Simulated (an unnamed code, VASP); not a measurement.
**Cu3N: VASP beside the unnamed code**

Wanted: the spread between two codes on one cell, functional and k mesh.

Method: plane waves, with VASP 6.6.1 beside it; single point at PBEsol, in the unnamed code.

### 1. Set-up

Symmetry: Pm-3m, No. 221, cubic system. The conventional cell has a = 3.814 Å, b = 3.814 Å, c = 3.814 Å, α = 90.00°, β = 90.00°, γ = 90.00°. Cu has 2 N at 1.91 Å nearest. Nearest to N lie 6 Cu at 1.91 Å. Farther neighbours and most contacts between anions are not listed.

### 2. The unnamed code: single point, PBEsol

The unnamed code runs on its default PAW (the set named soft_2) files.

With cell and atoms fixed, the geometry can't cause a difference; cores, projectors, grids and the points listed under the comparison can.

input.yaml

```yaml
crystal:
  lattice:
    - [3.814, 0.0, 0.0]
    - [0.0, 3.814, 0.0]
    - [0.0, 0.0, 3.814]
  atoms:
    - { symbol: Cu, position: [0.0, 0.0, 0.5] }
    - { symbol: Cu, position: [0.0, 0.5, 0.0] }
    - { symbol: Cu, position: [0.5, 0.0, 0.0] }
    - { symbol: "N", position: [0.0, 0.0, 0.0] }
hamiltonian:
  xc: pbesol
  pseudopotentials: { kind: paw }
kpoints:
  mp_grid: { grid: [6, 6, 6] }
scf:
  occupations: { method: gaussian, width: 0.05 }
  n_extra_bands: 5
output:
  forces: true
  stress: true
  eigenvalues: true
```

Launch:

```sh
dft run input.yaml --threads 2 --pin off --max-ram 4608MiB --backend cpu --events-out ev --progress --plain --runs-dir out
```

Numbers of over 12 decimals in the logs are rounded to 6 here.

The program printed:

```text
scf.n_extra_bands = 5 over 31 filled bands (N_el = 62.0): the run solves 36 bands
Engine: dft, aarch64-unknown-linux-gnu
Pseudopotentials: kind: paw
Pseudopotential: Cu, paw, valence charge 19, recommended cutoff 420 eV (normal), Cu.paw
Pseudopotential: N, paw, valence charge 5, recommended cutoff 420 eV (normal), N.paw
Functional definition: PBEsol
  exchange = pbesol_x
  correlation = pbesol_c
Crystal: 4 atoms, lattice volume = 55.481 Å³
Basis set: ecut = 420 eV, 1045 PW (Γ), exchange–correlation on 54×54×54 points (8 copies of the dense FFT grid, shifted against one another)
Bands: 36, of which v1, the nominal top of the filled ones, is band 31 counted from 1 (30 counted from 0)
Symmetry: 48 space group operations
Space group: Pm-3m (ITA 221), of the structure as read, at distance tolerance 3.8e-5 Å
k-points: 20 of 216
Non-local potential: Cu, projectors of the file, l = 0: 3, l = 1: 2, l = 2: 3, l = 3: 1
Non-local potential: N, projectors of the file, l = 0: 2, l = 1: 2, l = 2: 1
PAW form: soft (Blöchl's): semilocal exchange-correlation on the pseudo side does not see the compensation charge
PAW frozen core: Cu, regenerated for the run's functional, and the local potential with it (the file was generated under x = pbe(κ = 0.804, μ = 0.219515), c = pbe(β = 0.066725))
PAW frozen core: N, regenerated for the run's functional, and the local potential with it (the file was generated under x = pbe(κ = 0.804, μ = 0.219515), c = pbe(β = 0.066725))
PAW one-centre angular grid: Cu, 590 points (default); XC on 64 Gauss nodes
PAW one-centre angular grid: N, 110 points (default); XC on 64 Gauss nodes
Initial density: superposition of atomic densities (neutral atoms: chi_scale 0, normalization atom), corrected by the library's trained network
Initial wavefunctions: pseudopotential atomic-orbital guess
Functional: x = pbesol(κ = 0.804, μ = 0.123457), c = pbesol(β = 0.046)
SCF iter   1: F=—  HF=-20143.647321 eV  |F-HF|=—  |Δ(HF+E_count)|=         —  Δρ=1.39e-2  dr2=7.26e-2  ethr=1.77e-3  ⟨swp⟩=6.0  Hψ=2474  notcnv=0
preconditioner: auto → Kerker (q_TF=auto, 2.779 Å⁻¹)  [metal: Δε(μ)=0.027 eV  Ē_g=8.334 eV  σ=0.050 eV  W_gap=0.30  n_scr=18 (ndim 8)  ℏωp=30.7 eV  f_vac=0.125  D(μ)=0.59/eV (n_scr^D=0)]
SCF iter   2: F=—  HF=-20143.637478 eV  |F-HF|=—  |Δ(HF+E_count)|=   9.84e-3  Δρ=7.93e-3  dr2=2.07e-2  ethr=1.17e-4  ⟨swp⟩=2.0  Hψ=1325  notcnv=0  defer=18
preconditioner: auto → Resta (q_TF=auto, 2.779 Å⁻¹)  ε∞=14.3  [insulator: Δε(μ)=0.165 eV  Ē_g=8.425 eV  σ=0.050 eV  W_gap=0.98  n_scr=18 (ndim 8)  ℏωp=30.7 eV  f_vac=0.123  D(μ)=0.04/eV (n_scr^D=0)  ε∞_Penn≈14.3]
SCF iter   3: F=—  HF=-20143.630570 eV  |F-HF|=—  |Δ(HF+E_count)|=   6.91e-3  Δρ=2.34e-3  dr2=2.49e-3  ethr=3.33e-5  ⟨swp⟩=2.2  Hψ=1201  notcnv=0  defer=18
SCF iter   4: F=—  HF=-20143.630172 eV  |F-HF|=—  |Δ(HF+E_count)|=   3.98e-4  Δρ=7.04e-4  dr2=3.29e-4  ethr=4.01e-6  ⟨swp⟩=2.4  Hψ=979  notcnv=0  defer=18
SCF iter   5: F=—  HF=-20143.630128 eV  |F-HF|=—  |Δ(HF+E_count)|=   4.38e-5  Δρ=2.78e-4  dr2=3.69e-5  ethr=5.31e-7  ⟨swp⟩=2.1  Hψ=937  notcnv=0  defer=18
SCF iter   6: F=—  HF=-20143.630148 eV  |F-HF|=—  |Δ(HF+E_count)|=   1.92e-5  Δρ=8.65e-5  dr2=5.42e-6  ethr=5.95e-8  ⟨swp⟩=2.0  Hψ=1055  notcnv=0  defer=18
SCF iter   7: F=—  HF=-20143.630147 eV  |F-HF|=—  |Δ(HF+E_count)|=   6.47e-7  Δρ=5.06e-5  dr2=1.47e-6  ethr=8.74e-9  ⟨swp⟩=1.1  Hψ=703  notcnv=0  defer=18
SCF iter   8: F=-20143.630147 eV  HF=-20143.630147 eV  |F-HF|=3.62e-8  |Δ(HF+E_count)|=   1.04e-8  Δρ=7.64e-6  dr2=5.42e-8  ethr=1.61e-10  ⟨swp⟩=6.8  Hψ=3143  notcnv=0
SCF 1 converged in 8 iterations: F = -20143.630147 eV  dr2 = 5.42e-8
  greatest PAW one-centre occupation: 1.000 electrons in one spin orbital (limit 2), on the Cu atom at site 2 (counted from 0), in its partial waves of l = 0
SCF converged after 8 iterations
Free energy (F): -20143.630147 eV
Harris-Foulkes:  -20143.630147 eV  (|F-HF|=3.62e-8)
Internal energy: -20143.630023 eV  (E = F + TS)
E sigma→0 (E₀):  -20143.630085 eV
Entropy (-TS):   -0.000124 eV (-0.031 meV/atom)
Fermi energy:    11.087516 eV
--- Per-component energies (eV) ---
  E_band       = -1395.223959
  E_kinetic    = 1027.352061
  E_local      = -15448.359159  (includes V_loc(G=0)·N_el)
  E_nonlocal   = 1232.280515
  E_hartree    = 6796.426333
  E_xc         = -322.412372
  E_vxc        = -416.663683  (∫ρ·V_xc dr)
  E_paw        = -5009.984550  (= ΣΔE_a)
  E_vpaw       = -1382.702977  (= ΣTr[D̂ρ^β])
  E_aug_tail   = 0.000865  (compensation charges beyond the density's cutoff)
  E_ewald      = -8419.580422
  E_core_change = 0.646705  (= ΣΔE_core)
  E_smearing   = -0.000124  (= −TS)
  E_closure    = 0.000000  (closes the sum)
  Σ components = -20143.630147   (vs F -20143.630147, Δ=0.00e0)
--- Forces (eV/Å), atoms counted from 1 ---
  atom   1  Cu     0.00000000    -0.00000000    -0.00000000
  atom   2  Cu     0.00000000    -0.00000000     0.00000000
  atom   3  Cu     0.00000000    -0.00000000     0.00000000
  atom   4  N     -0.00000000     0.00000000     0.00000000
  max |Σ_I F_I| component: 1.36e-28 eV/Å
--- Stress (GPa, compression-positive) ---
       -4.576040       0.000000       0.000000
       -0.000000      -4.576040       0.000000
        0.000000       0.000000      -4.576040
  P = ⅓ Tr σ = -4.5760 GPa (-45.760 kbar)
--- Band table (eV; the first three rows and the last of 20) ---
  k-point 0: bands = [... 27 lower, 9.2158, 9.2158, 9.2158, 9.2627, 12.0032, 16.2283, 16.2283, 17.5422, ... 1 higher]
  k-point 1: bands = [... 27 lower, 9.1938, 9.2159, 9.2913, 9.2913, 12.2888, 15.2123, 16.3962, 17.6712, ... 1 higher]
  k-point 2: bands = [... 27 lower, 9.0084, 9.2162, 9.4897, 9.4897, 12.5816, 14.4224, 16.9351, 17.9667, ... 1 higher]
  k-point 19: bands = [... 27 lower, 9.1767, 11.0197, 11.0197, 11.0197, 11.7479, 11.7479, 11.7479, 17.0732, ... 1 higher]
```

Elapsed: 1.5 s, on 2 threads of Arm Neoverse V1, shared host; peak memory 0.29 GiB.

In the SCF lines HF is the Harris–Foulkes energy and dr2 the Hartree energy of the density residual, in eV; the loop may stop once dr2 is under the threshold and the program's other checks hold. Hψ counts applications of the Hamiltonian.

The run ends at a pressure of -4.58 GPa.

### 3. VASP: single point, PBEsol

The same cell, functional, mesh and smearing now go to VASP, with its own data sets and cutoff.

Lines of VASP's logs that name or quote its potential files are left out.

INCAR

```
SYSTEM = Cu3N
PREC = Accurate
ENCUT = 520
EDIFF = 1E-05
NELM = 100
ISMEAR = 0
SIGMA = 0.05
LREAL = .FALSE.
ALGO = Normal
GGA = PS
NBANDS = 25
LASPH = .TRUE.
LORBIT = 11
LWAVE = .FALSE.
LCHARG = .FALSE.
KPAR = 4
```

POSCAR

```
Cu3N
1.0
    3.8140000000      0.0000000000      0.0000000000
    0.0000000000      3.8140000000      0.0000000000
    0.0000000000      0.0000000000      3.8140000000
Cu N
3 1
Direct
    0.0000000000      0.0000000000      0.5000000000
    0.0000000000      0.5000000000      0.0000000000
    0.5000000000      0.0000000000      0.0000000000
    0.0000000000      0.0000000000      0.0000000000
```

KPOINTS

```
Automatic mesh
0
Gamma
6 6 6
0 0 0
```

Potentials, in the order of the species: Cu and N (PBE family, release 64).

Launch:

```sh
mpirun -np 4 vasp_std
```

The program printed:

```text
[banner, memory and clock lines left out]
running    4 mpi-ranks, on    1 nodes
 distrk:  each k-point on    1 cores,    4 groups
 distr:  one band on    1 cores,    1 groups

 POSCAR found type information on POSCAR CuN
 POSCAR found :  2 types and       4 ions
|                                                                             |
|               ----> ADVICE to this user running VASP <----                  |
|                                                                             |
|     You enforced a specific xc type in the INCAR file but a different       |
|     [... a line on the potential file left out ...]
|     I HOPE YOU KNOW WHAT YOU ARE DOING!                                     |
|                                                                             |

 LDA part: xc-table for (Slater+PW92), standard interpolation
 POSCAR, INCAR and KPOINTS ok, starting setup
 FFT: planning ... GRIDC
 FFT: planning ... GRID_SOFT
 FFT: planning ... GRID
 WAVECAR not read
 entering main loop
       N       E                     dE             d eps       ncg     rms          rms(c)
DAV:   1     0.291474221735E+03    0.29147E+03   -0.17617E+04  1000   0.238E+03
DAV:   2     0.900028414164E+01   -0.28247E+03   -0.27150E+03  1001   0.387E+02
DAV:   3    -0.240780956766E+02   -0.33078E+02   -0.31927E+02  1414   0.165E+02
DAV:   4    -0.252322383224E+02   -0.11541E+01   -0.11478E+01  1429   0.331E+01
DAV:   5    -0.252409601744E+02   -0.87219E-02   -0.87149E-02  1434   0.297E+00    0.166E+01
DAV:   6    -0.232980301732E+02    0.19429E+01   -0.48801E+01  1304   0.156E+02    0.111E+01
DAV:   7    -0.204137844823E+02    0.28842E+01   -0.11709E+01  1207   0.859E+01    0.256E+00
DAV:   8    -0.204355473694E+02   -0.21763E-01   -0.86815E-01  1411   0.783E+00    0.138E+00
DAV:   9    -0.204078829330E+02    0.27664E-01   -0.43391E-02  1259   0.292E+00    0.399E-01
DAV:  10    -0.204060367184E+02    0.18462E-02   -0.16853E-02  1342   0.234E+00    0.156E-01
DAV:  11    -0.204056927575E+02    0.34396E-03   -0.29079E-03  1559   0.890E-01    0.675E-02
DAV:  12    -0.204055756952E+02    0.11706E-03   -0.49037E-04  1480   0.239E-01    0.231E-02
DAV:  13    -0.204055817492E+02   -0.60540E-05   -0.75501E-05  1058   0.797E-02
   1 F= -.20405582E+02 E0= -.20405547E+02  d E =-.699288E-04
```

Hardware: 4 MPI ranks of AMD EPYC 7R43 (Zen 3), shared host.

Parts of OUTCAR (step 3):

```text
ion  position               nearest neighbor table
   1  0.000  0.000  0.500-   4 1.91   4 1.91   2 2.70   2 2.70   3 2.70   3 2.70   2 2.70   2 2.70
                             3 2.70   3 2.70
   2  0.000  0.500  0.000-   4 1.91   4 1.91   1 2.70   1 2.70   1 2.70   3 2.70   3 2.70   1 2.70
                             3 2.70   3 2.70
   3  0.500  0.000  0.000-   4 1.91   4 1.91   1 2.70   1 2.70   2 2.70   1 2.70   2 2.70   2 2.70
                             1 2.70   2 2.70
   4  0.000  0.000  0.000-   1 1.91   2 1.91   3 1.91   1 1.91   2 1.91   3 1.91

  LATTYP: Found a simple cubic cell.
 ALAT       =     3.8140000000

 Subroutine GETGRP returns: Found 48 space group operations
 (whereof 48 operations were pure point group operations)

The static configuration has the point symmetry O_h .

 Found     20 irreducible k-points:

   k-points           NKPTS =     20   k-points in BZ     NKDIM =     20   number of bands    NBANDS=     25

   dimension x,y,z NGX =    28 NGY =   28 NGZ =   28
   dimension x,y,z NGXF=    56 NGYF=   56 NGZF=   56

   ENCUT  =  520.0 eV  38.22 Ry    6.18 a.u.   7.09  7.09  7.09*2*pi/ulx,y,z

   NELECT =      38.0000    total number of electrons

 k-points in reciprocal lattice and weights: Automatic mesh
   0.00000000  0.00000000  0.00000000       0.005
   0.16666667  0.00000000  0.00000000       0.028
   0.33333333  0.00000000  0.00000000       0.028
   0.50000000  0.00000000  0.00000000       0.014
   0.16666667  0.16666667  0.00000000       0.056
   0.33333333  0.16666667  0.00000000       0.111
   0.50000000  0.16666667  0.00000000       0.056
   0.33333333  0.33333333  0.00000000       0.056
   0.50000000  0.33333333  0.00000000       0.056
[...]
0.50000000  0.50000000  0.33333333       0.028
   0.50000000  0.50000000  0.50000000       0.005

 average (electrostatic) potential at core
       1 -66.2557       2 -66.2557       3 -66.2557       4 -65.0780

 E-fermi :   4.8377

 k-point     1 :       0.0000    0.0000    0.0000
  band No.  band energies     occupation
    ...
     15       2.4177      2.00000
     16       2.9458      2.00000
     17       2.9458      2.00000
     18       2.9458      2.00000
     19       2.9818      2.00000
     20       5.7439      0.00000
     21      10.0015      0.00000
     22      10.0015      0.00000
     23      11.3208      0.00000
     24      11.3208      0.00000
    ...

 k-point     2 :       0.1667    0.0000    0.0000
  band No.  band energies     occupation
    ...
     15       2.4861      2.00000
     16       2.9138      2.00000
     17       2.9459      2.00000
     18       3.0240      2.00000
     19       3.0240      2.00000
     20       6.0328      0.00000
     21       8.9818      0.00000
     22      10.1712      0.00000
     23      11.4483      0.00000
     24      11.4483      0.00000
    ...

 k-point     3 :       0.3333    0.0000    0.0000
  band No.  band energies     occupation
    ...
     15       2.4446      2.00000
     16       2.7309      2.00000
     17       2.9462      2.00000
     18       3.2291      2.00000
     19       3.2291      2.00000
     20       6.3363      0.00000
     21       8.1784      0.00000
     22      10.7154      0.00000
     23      11.7377      0.00000
     24      11.7377      0.00000
    ...

  Total       -1.4237719     -1.4237719     -1.4237719      0.0000000      0.0000000     -0.0000000
  in kB      -41.1158171    -41.1158171    -41.1158171      0.0000000      0.0000000     -0.0000000
  external PRESSURE =     -41.1158171 kB  Pullay stress =       0.0000000 kB

  energy-cutoff  :      520.00
  volume of cell :       55.48
      direct lattice vectors                 reciprocal lattice vectors
     3.814000000  0.000000000  0.000000000     0.262191924  0.000000000  0.000000000
     0.000000000  3.814000000  0.000000000     0.000000000  0.262191924  0.000000000
     0.000000000  0.000000000  3.814000000     0.000000000  0.000000000  0.262191924

 POSITION                                       TOTAL-FORCE (eV/Angst)
 -----------------------------------------------------------------------------------
      0.00000      0.00000      1.90700         0.000000      0.000000      0.000000
      0.00000      1.90700      0.00000         0.000000      0.000000      0.000000
      1.90700      0.00000      0.00000         0.000000      0.000000      0.000000
      0.00000      0.00000      0.00000         0.000000      0.000000      0.000000
 -----------------------------------------------------------------------------------
    total drift:                                0.000000      0.000000     -0.000000

  FREE ENERGIE OF THE ION-ELECTRON SYSTEM (eV)
  ---------------------------------------------------
  free  energy   TOTEN  =       -20.4055817492 eV

  energy  without entropy=      -20.4055118204  energy(sigma->0) =      -20.40554678

 total charge
# of ion       s       p       d       tot
------------------------------------------
    1        0.427   0.384   9.222  10.032
    2        0.427   0.384   9.222  10.032
    3        0.427   0.384   9.222  10.032
    4        1.195   2.506   0.000   3.701
--------------------------------------------------
tot          2.475   3.658  27.665  33.798

[... 3 further parts left out ...]
```

This run has no spin polarisation, so a moment on Cu, if there is one, isn't seen.

### 4. Differences

Known differences besides the potentials themselves: the data sets hold 62 valence electrons in the unnamed code (default PAW (the set named soft_2) files) and 38 in VASP; the cutoff is 420 eV in the unnamed code and 520 eV in VASP; the unnamed code makes its cores anew for this functional, VASP keeps those of its PBE data sets. Total energies have different zeros and are not compared.

Compared:

| quantity | unnamed code | VASP | difference |
| --- | --- | --- | --- |
| pressure (GPa) | -4.58 | -4.11 | -0.46 |
| pressure without the unnamed code's Pulay correction (GPa) | -4.82 | -4.11 | -0.71 |
| gap on the k mesh (eV) | 0.136 | 0.155 | -0.020 |

A gap on the mesh is an upper bound, since the band edges may lie between its points. The unnamed code's pressure holds a Pulay correction of 0.25 GPa; VASP's holds none.

### 5. Outcome

| Item | Value |
| --- | --- |
| difference in gap on the k mesh (single point, PBEsol) | -0.020 eV |

**Reading.** The difference in gap on the k mesh is -0.020 eV (single point, PBEsol), within the 0.08 eV picked in this series as the mark of a large difference. How closely two codes agree says nothing of how well the functional describes the real material.

[Lines on the potential files, build, host, timing and source positions are cut from VASP's logs without a mark.]

[Logs are printed without paths, hosts, clocks, repeated set-up lines and the standing remarks that a program may print on its own settings, such as how far it seeks lower states.]

[Hosts, paths, dates, database ids (printed as entryN), source tags and the programs' standing remarks are cut or masked in the printed files.]
